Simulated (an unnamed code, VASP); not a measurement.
# Cross-check of InTe between VASP and the unnamed code, part 2 of 2

One calculation is typed for both programs; each brings its own data sets. How far apart do they land? The cell is taken from a series of runs on this material, whose earlier steps may have relaxed, scaled, displaced or heated it; both programs get it as it stands.

VASP 6.6.1 and the unnamed code.

So far: Set-up; the unnamed code: zone-centre phonons, PBEsol; VASP: zone-centre phonons, PBEsol.

### Step 3. VASP: zone-centre phonons, PBEsol (continued)

Level of this step: PBEsol; plane waves and PAW (In_d, Te) (VASP).

Numbers of over 12 decimals in the logs are rounded to 6 here.

OUTCAR, selected parts (step 3):

```text
ion  position               nearest neighbor table
   1  0.000  0.000  0.000-   2 3.08   2 3.08   2 3.08   2 3.08   2 3.08   2 3.08
   2  0.500  0.500  0.500-   1 3.08   1 3.08   1 3.08   1 3.08   1 3.08   1 3.08

  LATTYP: Found a face centered cubic cell.
 ALAT       =     6.1661411194

 Subroutine GETGRP returns: Found 48 space group operations
 (whereof 48 operations were pure point group operations)

The static configuration has the point symmetry O_h .

 Found    145 irreducible k-points:

   k-points           NKPTS =    145   k-points in BZ     NKDIM =    145   number of bands    NBANDS=     15

   dimension x,y,z NGX =    32 NGY =   32 NGZ =   32
   dimension x,y,z NGXF=    64 NGYF=   64 NGZF=   64

   ENCUT  =  500.0 eV  36.75 Ry    6.06 a.u.   7.95  7.95  7.95*2*pi/ulx,y,z

   NELECT =      19.0000    total number of electrons

 k-points in reciprocal lattice and weights: Automatic mesh
   0.00000000  0.00000000  0.00000000       0.000
   0.06250000  0.00000000  0.00000000       0.002
   0.12500000  0.00000000  0.00000000       0.002
   0.18750000  0.00000000  0.00000000       0.002
   0.25000000  0.00000000  0.00000000       0.002
   0.31250000  0.00000000  0.00000000       0.002
   0.37500000  0.00000000  0.00000000       0.002
   0.43750000  0.00000000  0.00000000       0.002
   0.50000000  0.00000000  0.00000000       0.001
[...]
-0.31250000  0.50000000  0.18750000       0.003
  -0.25000000  0.50000000  0.25000000       0.001

 average (electrostatic) potential at core
       1 -94.3363       2 -87.6065

  Total       -0.0191083     -0.0191083     -0.0191083     -0.0000000     -0.0000000      0.0000000
  in kB       -0.5223390     -0.5223390     -0.5223390     -0.0000000     -0.0000000      0.0000000
  external PRESSURE =      -0.5223390 kB  Pullay stress =       0.0000000 kB

  energy-cutoff  :      500.00
  volume of cell :       58.61
      direct lattice vectors                 reciprocal lattice vectors
     0.000000000  3.083070560  3.083070560    -0.162175983  0.162175983  0.162175983
     3.083070560  0.000000000  3.083070560     0.162175983 -0.162175983  0.162175983
     3.083070560  3.083070560  0.000000000     0.162175983  0.162175983 -0.162175983

 POSITION                                       TOTAL-FORCE (eV/Angst)
 -----------------------------------------------------------------------------------
      0.00000      0.00000      0.00000         0.000000      0.000000      0.000000
      3.08307      3.08307      3.08307        -0.000000     -0.000000     -0.000000
 -----------------------------------------------------------------------------------
    total drift:                                0.000000     -0.000000     -0.000000

 Eigenvectors and eigenvalues of the dynamical matrix
 ----------------------------------------------------

   1 f  =    2.661128 THz    16.720360 2PiTHz   88.765676 cm-1    11.005536 meV
             X         Y         Z           dx          dy          dz
      0.000000  0.000000  0.000000     0.727273    0.000000    0.000000
      3.083071  3.083071  3.083071    -0.686348    0.000000    0.000000

   2 f  =    2.661128 THz    16.720360 2PiTHz   88.765676 cm-1    11.005536 meV
             X         Y         Z           dx          dy          dz
      0.000000  0.000000  0.000000     0.000000    0.727273    0.000000
      3.083071  3.083071  3.083071     0.000000   -0.686348    0.000000

   3 f  =    2.661128 THz    16.720360 2PiTHz   88.765676 cm-1    11.005536 meV
             X         Y         Z           dx          dy          dz
      0.000000  0.000000  0.000000    -0.000000    0.000000   -0.727273
      3.083071  3.083071  3.083071    -0.000000   -0.000000    0.686348

   4 f/i=    0.006842 THz     0.042989 2PiTHz    0.228220 cm-1     0.028296 meV
             X         Y         Z           dx          dy          dz
      0.000000  0.000000  0.000000     0.014147    0.670963   -0.143812
      3.083071  3.083071  3.083071     0.014990    0.710971   -0.152387

   5 f/i=    0.006842 THz     0.042989 2PiTHz    0.228220 cm-1     0.028296 meV
             X         Y         Z           dx          dy          dz
      0.000000  0.000000  0.000000    -0.113215   -0.139589   -0.662398
      3.083071  3.083071  3.083071    -0.119965   -0.147912   -0.701895

   6 f/i=    0.006842 THz     0.042989 2PiTHz    0.228220 cm-1     0.028296 meV
             X         Y         Z           dx          dy          dz
      0.000000  0.000000  0.000000     0.676798   -0.037375   -0.107800
      3.083071  3.083071  3.083071     0.717154   -0.039604   -0.114228

 ELASTIC MODULI CONTR FROM IONIC RELAXATION (kBar)
 Direction    XX          YY          ZZ          XY          YZ          ZX
 --------------------------------------------------------------------------------
 XX           0.0000      0.0000      0.0000      0.0000      0.0000      0.0000
 YY           0.0000      0.0000      0.0000      0.0000      0.0000      0.0000
 ZZ           0.0000      0.0000      0.0000      0.0000      0.0000      0.0000
 XY           0.0000      0.0000      0.0000      0.0000      0.0000      0.0000
 YZ           0.0000      0.0000      0.0000      0.0000      0.0000      0.0000
 ZX           0.0000      0.0000      0.0000      0.0000      0.0000      0.0000
 --------------------------------------------------------------------------------
```

Energies printed during the response cycles are not total energies of the cell.

### Step 4. Side by side

Known differences besides the potentials themselves: the data sets hold 29 valence electrons in the unnamed code (on its default PAW (the set named soft_2) files) and 19 in VASP; the cutoff is 420 eV in the unnamed code and 500 eV in VASP; the unnamed code makes its cores anew for this functional, VASP keeps those of its PBE data sets. Total energies have different zeros and are not compared.

The two programs side by side:

```csv
quantity,unnamed code,VASP,difference
optical mode 1 to 3 (cm⁻¹),88.0,88.8,-0.89 %
```

Modes are paired by rising frequency, not by their patterns, so a pair may set unlike modes beside each other; they are those without the splitting of longitudinal modes.

### Step 5. Outcome

- r.m.s. difference of the optical zone-centre modes, each program's sorted by frequency (zone-centre phonons, PBEsol): 0.79 cm⁻¹
- difference in optical mode 1 to 3 (zone-centre phonons, PBEsol): -0.9 %

**Reading.** The r.m.s. difference of the optical zone-centre modes, each program's sorted by frequency is 0.79 cm⁻¹ (zone-centre phonons, PBEsol). The data sets hold unlike numbers of valence electrons (29 in the unnamed code and 19 in VASP), so part of the differences may come from the potentials. Among the rows given in per cent, the largest difference of the zone-centre phonons, PBEsol pair is in optical mode 1 to 3, -0.9 %. Such differences can come from data sets, numerical settings and the points named under the comparisons, not from the functional's error against experiment.

Wall times of the underlying runs (DFPT phonons, PBEsol, InTe, 2 atoms, k-mesh 16×16×16), on shared hosts:

| program | cutoff | hardware | wall time |
| --- | --- | --- | --- |
| VASP | 500 eV | 2 MPI ranks of Intel Xeon Platinum 8559C (Emerald Rapids) | not given |
| unnamed code | 420 eV | 4 threads of Arm Neoverse V1 | 6.6 min |

[Lines on the potential files, build, host, timing and source positions are cut from VASP's logs without a mark.]

[Logs are printed without paths, hosts, clocks, repeated set-up lines and the standing remarks that a program may print on its own settings, such as how far it seeks lower states.]

[Hosts, paths, dates, database ids (printed as entryN), source tags and the programs' standing remarks are cut or masked in the printed files.]

[VASP runs that did not converge can be left out without a line of their own.]
